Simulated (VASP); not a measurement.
# K2NaScF6 (Fm-3m) in VASP: further runs, part 2 of 2

VASP 6.6.1.

**3. Single point, r2SCAN**

This run uses another cell than the first one, of 15.20 Å³/atom, 1.012 times its volume.

The input, POSCAR:

```
K2NaScF6
1.0
    0.0000000000      4.2358500000      4.2358500000
    4.2358500000      0.0000000000      4.2358500000
    4.2358500000      4.2358500000      0.0000000000
K Na Sc F
2 1 1 6
Direct
    0.2500000000      0.2500000000      0.2500000000
    0.7500000000      0.7500000000      0.7500000000
    0.5000000000      0.5000000000      0.5000000000
    0.0000000000      0.0000000000      0.0000000000
    0.7658000000      0.2342000000      0.2342000000
    0.2342000000      0.7658000000      0.2342000000
    0.2342000000      0.7658000000      0.7658000000
    0.7658000000      0.2342000000      0.7658000000
    0.2342000000      0.2342000000      0.7658000000
    0.7658000000      0.7658000000      0.2342000000
```

The input, INCAR.step1:

```
PREC = Accurate
ENCUT = 520
ISMEAR = 0
SIGMA = 0.1
LREAL = F
LASPH = T
NELM = 80
NBANDS = 50
GGA = PE
ALGO = Normal
EDIFF = 1E-4
LWAVE = T
LCHARG = F
```

The input, INCAR.step2:

```
PREC = Accurate
ENCUT = 520
EDIFF = 1E-6
ISMEAR = 0
SIGMA = 0.1
LREAL = F
LASPH = T
NELM = 80
ALGO = Normal
ISIF = 2
LWAVE = F
LCHARG = F
METAGGA = R2SCAN
LMIXTAU = T
NBANDS = 50
ISTART = 1
```

The input, KPOINTS:

```
regular mesh
0
Gamma
  4 4 4
```

Potentials or basis: VASP PAW PBE potentials, release 64 (K_sv, Na_pv, Sc_sv, F).

Command:

```
$ cat potpaw_PBE.64/K_sv/POTCAR potpaw_PBE.64/Na_pv/POTCAR potpaw_PBE.64/Sc_sv/POTCAR potpaw_PBE.64/F/POTCAR > POTCAR
$ cp INCAR.step1 INCAR
$ mpirun -np 1 vasp_std > vasp.out
$ cp INCAR.step2 INCAR
$ mpirun -np 1 vasp_std > vasp.out
```

OUTCAR:

```text
PREC = Accurate
   ENCUT = 520
   EDIFF = 1E-6
   ISMEAR = 0
   LREAL = F
   LASPH = T
   NELM = 80
   ISIF = 2
   METAGGA = R2SCAN
   ISTART = 1

 ion  position               nearest neighbor table
   1  0.250  0.250  0.250-
   2  0.750  0.750  0.750-
   3  0.500  0.500  0.500-   5 2.25   6 2.25   7 2.25   8 2.25   9 2.25  10 2.25
   4  0.000  0.000  0.000-   5 1.98   6 1.98   7 1.98   8 1.98   9 1.98  10 1.98
   5  0.766  0.234  0.234-   4 1.98   3 2.25
   6  0.234  0.766  0.234-   4 1.98   3 2.25
   7  0.234  0.766  0.766-   4 1.98   3 2.25
   8  0.766  0.234  0.766-   4 1.98   3 2.25
   9  0.234  0.234  0.766-   4 1.98   3 2.25
  10  0.766  0.766  0.234-   4 1.98   3 2.25

  LATTYP: Found a face centered cubic cell.
 ALAT       =     8.4717000000

  Lattice vectors:

 A1 = (   0.0000000000,   4.2358500000,   4.2358500000)
 A2 = (   4.2358500000,   0.0000000000,   4.2358500000)
 A3 = (   4.2358500000,   4.2358500000,   0.0000000000)

Analysis of symmetry for initial positions (statically):
=====================================================================
 Subroutine PRICEL returns:
 Original cell was already a primitive cell.

 Routine SETGRP: Setting up the symmetry group for a
 face centered cubic supercell.

 Subroutine GETGRP returns: Found 48 space group operations
 (whereof 48 operations were pure point group operations)
 out of a pool of 48 trial point group operations.

The static configuration has the point symmetry O_h .

Analysis of symmetry for dynamics (positions and initial velocities):
=====================================================================
 Subroutine PRICEL returns:
 Original cell was already a primitive cell.

 Routine SETGRP: Setting up the symmetry group for a
 face centered cubic supercell.

 Subroutine GETGRP returns: Found 48 space group operations
 (whereof 48 operations were pure point group operations)
 out of a pool of 48 trial point group operations.

The dynamic configuration has the point symmetry O_h .

 Subroutine INISYM returns: Found 48 space group operations
 (whereof 48 operations are pure point group operations),
 and found     1 'primitive' translations

----------------------------------------------------------------------------------------

                                     Primitive cell

  volume of cell :     152.0028

  direct lattice vectors                    reciprocal lattice vectors
     0.000000000  4.235850000  4.235850000    -0.118040063  0.118040063  0.118040063
     4.235850000  0.000000000  4.235850000     0.118040063 -0.118040063  0.118040063
     4.235850000  4.235850000  0.000000000     0.118040063  0.118040063 -0.118040063

  length of vectors
     5.990396518  5.990396518  5.990396518     0.204451386  0.204451386  0.204451386

  position of ions in fractional coordinates (direct lattice)
     0.250000000  0.250000000  0.250000000
     0.750000000  0.750000000  0.750000000
     0.500000000  0.500000000  0.500000000
     0.000000000  0.000000000  0.000000000
     0.765800000  0.234200000  0.234200000
     0.234200000  0.765800000  0.234200000
     0.234200000  0.765800000  0.765800000
     0.765800000  0.234200000  0.765800000
     0.234200000  0.234200000  0.765800000
[... 50 lines left out ...]
 -0.250000  0.500000  0.250000      6.000000
   k-points           NKPTS =      8   k-points in BZ     NKDIM =      8   number of bands    NBANDS=     50
   number of dos      NEDOS =    301   number of ions     NIONS =     10
   total plane-waves  NPLWV = 110592
   dimension x,y,z NGX =    48 NGY =   48 NGZ =   48
   dimension x,y,z NGXF=    96 NGYF=   96 NGZF=   96
   ions per type =               2   1   1   6
   NGX,Y,Z   is equivalent  to a cutoff of  13.32, 13.32, 13.32 a.u.
   NGXF,Y,Z  is equivalent  to a cutoff of  26.64, 26.64, 26.64 a.u.
 SYSTEM =  unknown system
   PREC   = accura    normal or accurate (medium, high low for compatibility)
   ISTART =      1    job   : 0-new  1-cont  2-samecut
   ICHARG =      0    charge: 1-file 2-atom 10-const
   ISPIN  =      1    spin polarized calculation?
   LNONCOLLINEAR =      F non collinear calculations
   LSORBIT =      F    spin-orbit coupling
   LASPH  =      T    aspherical Exc in radial PAW
   ENCUT  =  520.0 eV  38.22 Ry    6.18 a.u.  11.14 11.14 11.14*2*pi/ulx,y,z
   NELM   =     80;   NELMIN=  2; NELMDL=  0     # of ELM steps
   EDIFF  = 0.1E-05   stopping-criterion for ELM
   LREAL  =      F    real-space projection
   EDIFFG = 0.1E-04   stopping-criterion for IOM
   NSW    =      0    number of steps for IOM
   IBRION =     -1    ionic relax: 0-MD 1-quasi-New 2-CG
   NFREE  =      0    steps in history (QN), initial steepest desc. (CG)
   ISIF   =      2    stress and relaxation
   ISYM   =      2    0-nonsym 1-usesym 2-fastsym
   POTIM  = 0.5000    time-step for ionic-motion
   TEBEG  =    0.0;   TEEND  =   0.0 temperature during run
   PSTRESS=    0.0 pullay stress
   NELECT =      78.0000    total number of electrons
   NUPDOWN=      -1.0000    fix difference up-down
   EMIN   =  10.00;   EMAX   =-10.00  energy-range for DOS
   EFERMI =   0.00;   METHOD = LEGACY
   ISMEAR =     0;   SIGMA  =   0.10  broadening in eV -4-tet -1-fermi 0-gaus
   EFERMI_NEDOS =   21; number of points for ismear=-14 and -15
   IALGO  =     38    algorithm
   IMIX   =      4    mixing-type and parameters
     AMIX     =   0.40;   BMIX     =  1.00
     AMIX_MAG =   1.60;   BMIX_MAG =  1.00
  volume/ion in A,a.u.               =      15.20       102.58
  Fermi-wavevector in a.u.,A,eV,Ry     =   1.310657  2.476783 23.372392  1.717822
  Thomas-Fermi vector in A             =   2.441172
   LORBIT       =      0    0 simple, 1 ext, 2 COOP (PROOUT), +10 PAW based schemes
   METAGGA = R2SCAN    functional components
   LHFCALC =     F    Hartree Fock is set to
   AEXX    =    0.0000 exact exchange contribution
   IVDW    =     0    specifies the selected vdW correction
   LEPSILON=     F    determine dielectric tensor
   LRPA    =     F    only Hartree local field effects (RPA)
 non-spin polarized calculation
 Gauss-broadening in eV      SIGMA  =   0.10
  energy-cutoff  :      520.00
  volume of cell :      152.00
 maximum number of plane-waves:      4128
 NGX is ok and might be reduce to    48
   NGX = 23   NGY = 23   NGZ = 23

 number of electron      78.0000002 magnetization

 Free energy of the ion-electron system (eV)
  ---------------------------------------------------
  ext. energy  EPLUGINS =         0.00000000
  ---------------------------------------------------
  free energy    TOTEN  =       -81.22928884 eV

  energy without entropy =      -81.22928884  energy(sigma->0) =      -81.22928884

 E-fermi :  -2.4799     XC(G=0):  -9.4910

 val. band max:       -3.0409519211   @ k =   0.0000   0.0000   0.0000
 cond. band min:       4.8014683573   @ k =   0.0000   0.0000   0.0000
 fundamental gap:      7.8424202784
 Fermi energy:        -2.4799043958

 k-point     1 :       0.0000    0.0000    0.0000
  band No.  band energies     occupation
      1     -49.9900      2.00000
      2     -30.0975      2.00000
      3     -30.0755      2.00000
      4     -28.1274      2.00000
      5     -28.1274      2.00000
      6     -28.1274      2.00000
[... 413 lines left out ...]
     49       8.7906      0.00000
     50       8.8137      0.00000

------------------------ aborting loop because EDIFF is reached ----------------------------------------

  FORCE on cell =-STRESS in cart. coord.  units (eV):
  Direction    XX          YY          ZZ          XY          YZ          ZX
  --------------------------------------------------------------------------------------
  -------------------------------------------------------------------------------------
  Total        1.0259009      1.0259009      1.0259009      0.0000000      0.0000000      0.0000000
  in kB       10.8134499     10.8134499     10.8134499      0.0000000      0.0000000      0.0000000
  external PRESSURE =      10.8134499 kB  Pullay stress =       0.0000000 kB

 VOLUME and BASIS-vectors are now :
 -----------------------------------------------------------------------------
  energy-cutoff  :      520.00
  volume of cell :      152.00
      direct lattice vectors                 reciprocal lattice vectors
     0.000000000  4.235850000  4.235850000    -0.118040063  0.118040063  0.118040063
     4.235850000  0.000000000  4.235850000     0.118040063 -0.118040063  0.118040063
     4.235850000  4.235850000  0.000000000     0.118040063  0.118040063 -0.118040063

 POSITION                                       TOTAL-FORCE (eV/Angst)
 -----------------------------------------------------------------------------------
      2.11793      2.11793      2.11793         0.000000      0.000000      0.000000
      6.35378      6.35378      6.35378        -0.000000     -0.000000     -0.000000
      4.23585      4.23585      4.23585         0.000000     -0.000000     -0.000000
      0.00000      0.00000      0.00000         0.000000     -0.000000      0.000000
      1.98407      4.23585      4.23585         0.675132     -0.000000      0.000000
      4.23585      1.98407      4.23585         0.000000      0.675132      0.000000
      6.48763      4.23585      4.23585        -0.675132     -0.000000      0.000000
      4.23585      6.48763      4.23585         0.000000     -0.675132      0.000000
      4.23585      4.23585      1.98407         0.000000     -0.000000      0.675132
      4.23585      4.23585      6.48763         0.000000     -0.000000     -0.675132
 -----------------------------------------------------------------------------------
    total drift:                                0.000000      0.000000     -0.000000

  FREE ENERGIE OF THE ION-ELECTRON SYSTEM (eV)
  ---------------------------------------------------
  free  energy   TOTEN  =       -81.2292888365 eV

  energy  without entropy=      -81.2292888365  energy(sigma->0) =      -81.22928884
```

Wall time 5.4 min (1 thread of Intel Xeon Platinum 8488C (Sapphire Rapids), shared host); peak memory 0.4 GiB.

What came out:

```yaml
Free_energy: -81.2293 eV
Pressure: 1.1 GPa
Largest_force: 0.675 eV/Å
Band_gap_on_the_k_mesh: 7.84 eV, direct
```

Forces in eV/Å, atoms in the order of the input:
```
K    0.000  0.000  0.000
K    0.000  0.000  0.000
Na   0.000  0.000  0.000
Sc   0.000  0.000  0.000
F    0.675  0.000  0.000
F    0.000  0.675  0.000
F   -0.675  0.000  0.000
F    0.000 -0.675  0.000
F    0.000  0.000  0.675
F    0.000  0.000 -0.675
```

Levels at points of the mesh, in eV from the valence-band top:
```
           k point  band 36  band 37  band 38  band 39  band 40  band 41  band 42  band 43
(0.00, 0.00, 0.00)    -0.24     0.00     0.00     0.00     7.84     8.20     8.20     8.20
(0.50, 0.00, 0.00)    -0.32    -0.23    -0.23    -0.15     8.27     8.28     8.28     9.95
(0.50, 0.50, 0.00)    -0.43    -0.35    -0.35    -0.01     8.26     8.35     8.35     9.83
```

Caveat: the PAW data sets were made with another functional, which shifts forces and pressure a little. r2SCAN opens gaps a little over a GGA but as a rule still falls short of measured ones.
